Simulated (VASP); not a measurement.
# VSe2 (P-3m1) in VASP: notebook, part 2 of 2

VASP 6.6.1. The steps go on from the part before.

**3. Single point, HSE06, collinear spin, ferromagnetic start**

Contents of POSCAR:

```
VSe2
1.0
    3.3550015500      0.0000000000      0.0000000000
   -1.6775007700      2.9055165700      0.0000000000
    0.0000000000      0.0000000000     12.2679981000
V Se
2 4
Direct
    0.0000000000      0.0000000000      0.0000000000
    0.0000000000      0.0000000000      0.5000000000
    0.3333333333      0.6666666667      0.1250000000
    0.6666666667      0.3333333333      0.3750000000
    0.3333333333      0.6666666667      0.6250000000
    0.6666666667      0.3333333333      0.8750000000
```

Contents of INCAR.step1:

```
  ALGO = Normal
  EDIFF = 1E-5
  ENCUT = 450
  GGA = PE
  ISIF = 2
  ISMEAR = 0
  ISPIN = 2
  LASPH = True
  LCHARG = False
  LMAXMIX = 4
  LORBIT = 11
  LREAL = False
  LWAVE = True
  MAGMOM = 2 2 0 0 0 0
  NBANDS = 38
  NELM = 150
  PREC = Accurate
  SIGMA = 0.05
```

Contents of INCAR.step2:

```
  ALGO = Normal
  EDIFF = 1E-7
  ENCUT = 450
  GGA = PE
  HFSCREEN = 0.2
  ISIF = 2
  ISMEAR = 0
  ISPIN = 2
  ISTART = 1
  LASPH = True
  LCHARG = False
  LHFCALC = True
  LMAXMIX = 4
  LORBIT = 11
  LREAL = False
  LWAVE = False
  MAGMOM = 2 2 0 0 0 0
  NBANDS = 38
  NELM = 150
  PREC = Accurate
  PRECFOCK = Fast
  SIGMA = 0.05
```

Contents of KPOINTS:

```
k-points
0
Gamma
  4 4 1
```

Potentials or basis: VASP PAW PBE potentials, release 64 (V_sv, Se).

Launch:

```console
$ cat potpaw_PBE.64/V_sv/POTCAR potpaw_PBE.64/Se/POTCAR > POTCAR
$ cp INCAR.step1 INCAR
$ mpirun -np 1 vasp_std > vasp.out
$ cp INCAR.step2 INCAR
$ mpirun -np 1 vasp_std > vasp.out
```

OUTCAR:

```text
EDIFF = 1E-7
   ENCUT = 450
   GGA = PE
   HFSCREEN = 0.2
   ISIF = 2
   ISMEAR = 0
   ISPIN = 2
   ISTART = 1
   LASPH = True
   LHFCALC = True
   LORBIT = 11
   LREAL = False
   NELM = 150
   PREC = Accurate
   PRECFOCK = Fast

 ion  position               nearest neighbor table
   1  0.000  0.000  0.000-   3 2.47   6 2.47   3 2.47   6 2.47   6 2.47   3 2.47
   2  0.000  0.000  0.500-   4 2.47   5 2.47   5 2.47   4 2.47   4 2.47   5 2.47
   3  0.333  0.667  0.125-   1 2.47   1 2.47   1 2.47
   4  0.667  0.333  0.375-   2 2.47   2 2.47   2 2.47
   5  0.333  0.667  0.625-   2 2.47   2 2.47   2 2.47
   6  0.667  0.333  0.875-   1 2.47   1 2.47   1 2.47

  LATTYP: Found a hexagonal cell.
 ALAT       =     3.3550015500
 C/A-ratio  =     3.6566296370

  Lattice vectors:

[... 553 lines left out ...]
  --------------------------------------------------------------------------------------
  -------------------------------------------------------------------------------------
  Total       -2.7155540     -2.7155540      1.9806003     -0.0000000      0.0000000      0.0000000
  in kB      -36.3813867    -36.3813867     26.5349111     -0.0000001      0.0000000      0.0000000
  external PRESSURE =     -15.4092874 kB  Pullay stress =       0.0000000 kB

 VOLUME and BASIS-vectors are now :
 -----------------------------------------------------------------------------
  energy-cutoff  :      450.00
  volume of cell :      119.59
      direct lattice vectors                 reciprocal lattice vectors
     3.355001550  0.000000000  0.000000000     0.298062455  0.172086438  0.000000000
    -1.677500770  2.905516570  0.000000000     0.000000000  0.344172878  0.000000000
     0.000000000  0.000000000 12.267998100     0.000000000  0.000000000  0.081512892

 POSITION                                       TOTAL-FORCE (eV/Angst)
 -----------------------------------------------------------------------------------
      0.00000      0.00000      0.00000        -0.000000      0.000000     -0.000000
      0.00000      0.00000      6.13400        -0.000000      0.000000     -0.000000
      0.00000      1.93701      1.53350         0.000000     -0.000000     -0.013043
      1.67750      0.96851      4.60050        -0.000000     -0.000000      0.013043
      0.00000      1.93701      7.66750         0.000000     -0.000000     -0.013043
      1.67750      0.96851     10.73450         0.000000      0.000000      0.013043
 -----------------------------------------------------------------------------------
    total drift:                               -0.000000      0.000000     -0.000004

  FREE ENERGIE OF THE ION-ELECTRON SYSTEM (eV)
  ---------------------------------------------------
  free  energy   TOTEN  =       -44.1541092191 eV

  energy  without entropy=      -44.1507966323  energy(sigma->0) =      -44.15245293

 total charge

# of ion       s       p       d       tot
------------------------------------------
    1        2.246   6.232   2.963  11.441
    2        2.246   6.232   2.963  11.441
    3        1.495   2.359   0.055   3.909
    4        1.495   2.359   0.055   3.909
    5        1.495   2.359   0.055   3.909
    6        1.495   2.359   0.055   3.909
--------------------------------------------------
tot         10.471  21.900   6.147  38.517

 magnetization (x)

# of ion       s       p       d       tot
------------------------------------------
    1        0.006   0.001   0.250   0.257
    2        0.006   0.001   0.250   0.257
    3       -0.001  -0.054   0.001  -0.054
    4       -0.001  -0.054   0.001  -0.054
    5       -0.001  -0.054   0.001  -0.054
    6       -0.001  -0.054   0.001  -0.054
--------------------------------------------------
tot          0.008  -0.214   0.503   0.298
```

OUTCAR.step1:

```text
EDIFF = 1E-5
   ENCUT = 450
   GGA = PE
   ISIF = 2
   ISMEAR = 0
   ISPIN = 2
   LASPH = True
   LORBIT = 11
[... 602 lines left out ...]
    4        1.482   2.324   0.053   3.858
    5        1.482   2.324   0.053   3.858
    6        1.482   2.324   0.053   3.858
--------------------------------------------------
tot         10.416  21.735   6.305  38.456

 magnetization (x)

# of ion       s       p       d       tot
------------------------------------------
    1        0.003   0.001   0.212   0.216
    2        0.003   0.001   0.212   0.216
    3       -0.001  -0.020   0.001  -0.020
    4       -0.001  -0.020   0.001  -0.020
    5       -0.001  -0.020   0.001  -0.020
    6       -0.001  -0.020   0.001  -0.020
--------------------------------------------------
tot          0.004  -0.079   0.430   0.354
```

OSZICAR.step1:

```text
N       E                     dE             d eps       ncg     rms          rms(c)
DAV:   1     0.467144418051E+03    0.46714E+03   -0.23271E+04   672   0.114E+03
DAV:   2    -0.432582281015E+01   -0.47147E+03   -0.44463E+03   666   0.342E+02
DAV:   3    -0.400481067605E+02   -0.35722E+02   -0.33762E+02   752   0.891E+01
DAV:   4    -0.407950424237E+02   -0.74694E+00   -0.74579E+00   694   0.127E+01
DAV:   5    -0.408015305883E+02   -0.64882E-02   -0.64871E-02   756   0.133E+00    0.306E+01
DAV:   6    -0.469906787554E+02   -0.61891E+01   -0.32887E+01   654   0.511E+01    0.373E+01
DAV:   7    -0.390943128732E+02    0.78964E+01   -0.84132E+01   714   0.655E+01    0.172E+01
DAV:   8    -0.366944376893E+02    0.23999E+01   -0.63973E+00   632   0.130E+01    0.930E+00
DAV:   9    -0.361328521151E+02    0.56159E+00   -0.70665E-01   682   0.591E+00    0.337E+00
DAV:  10    -0.360661234933E+02    0.66729E-01   -0.13387E-01   748   0.256E+00    0.144E+00
DAV:  11    -0.360935810044E+02   -0.27458E-01   -0.78042E-02   656   0.191E+00    0.622E-01
DAV:  12    -0.360951412644E+02   -0.15603E-02   -0.74757E-03   688   0.635E-01    0.209E-01
DAV:  13    -0.360959203219E+02   -0.77906E-03   -0.52013E-04   708   0.120E-01    0.157E-01
DAV:  14    -0.360958054466E+02    0.11488E-03   -0.42444E-04   696   0.174E-01    0.547E-02
DAV:  15    -0.360958021304E+02    0.33162E-05   -0.70755E-05   708   0.549E-02
   1 F= -.36095802E+02 E0= -.36093895E+02  d E =-.381443E-02  mag=     0.3778
```

Run time: 24 min. Hardware: 1 thread of AMD EPYC 9R45 (Zen 5), shared host; peak memory 0.35 GiB.

What came out:

| Property | Result |
| --- | --- |
| Free energy | -44.1541 eV |
| Pressure | -1.5 GPa |
| Largest force | 0.013 eV/Å |
| Band gap on the k mesh | none (metal or under the smearing width) |
| Net moment | 0.25 μB per cell |
| Site moments | V +0.26; Se -0.05 μB |
| Valence electrons inside the program's atomic spheres | V 11.44; Se 3.91 |

Forces in eV/Å, atoms in the order of the input:
```
V    0.000  0.000  0.000
V    0.000  0.000  0.000
Se   0.000  0.000 -0.013
Se   0.000  0.000  0.013
Se   0.000  0.000 -0.013
Se   0.000  0.000  0.013
```

Caveat: the k mesh is coarse (spacing up to 0.54 Å⁻¹), so the values aren't converged, least of all with exact exchange; the PAW data sets were made with another functional, which shifts forces and pressure a little; this functional lacks dispersion, which binds the layers, so the pressure and a relaxed spacing across them are unreliable.
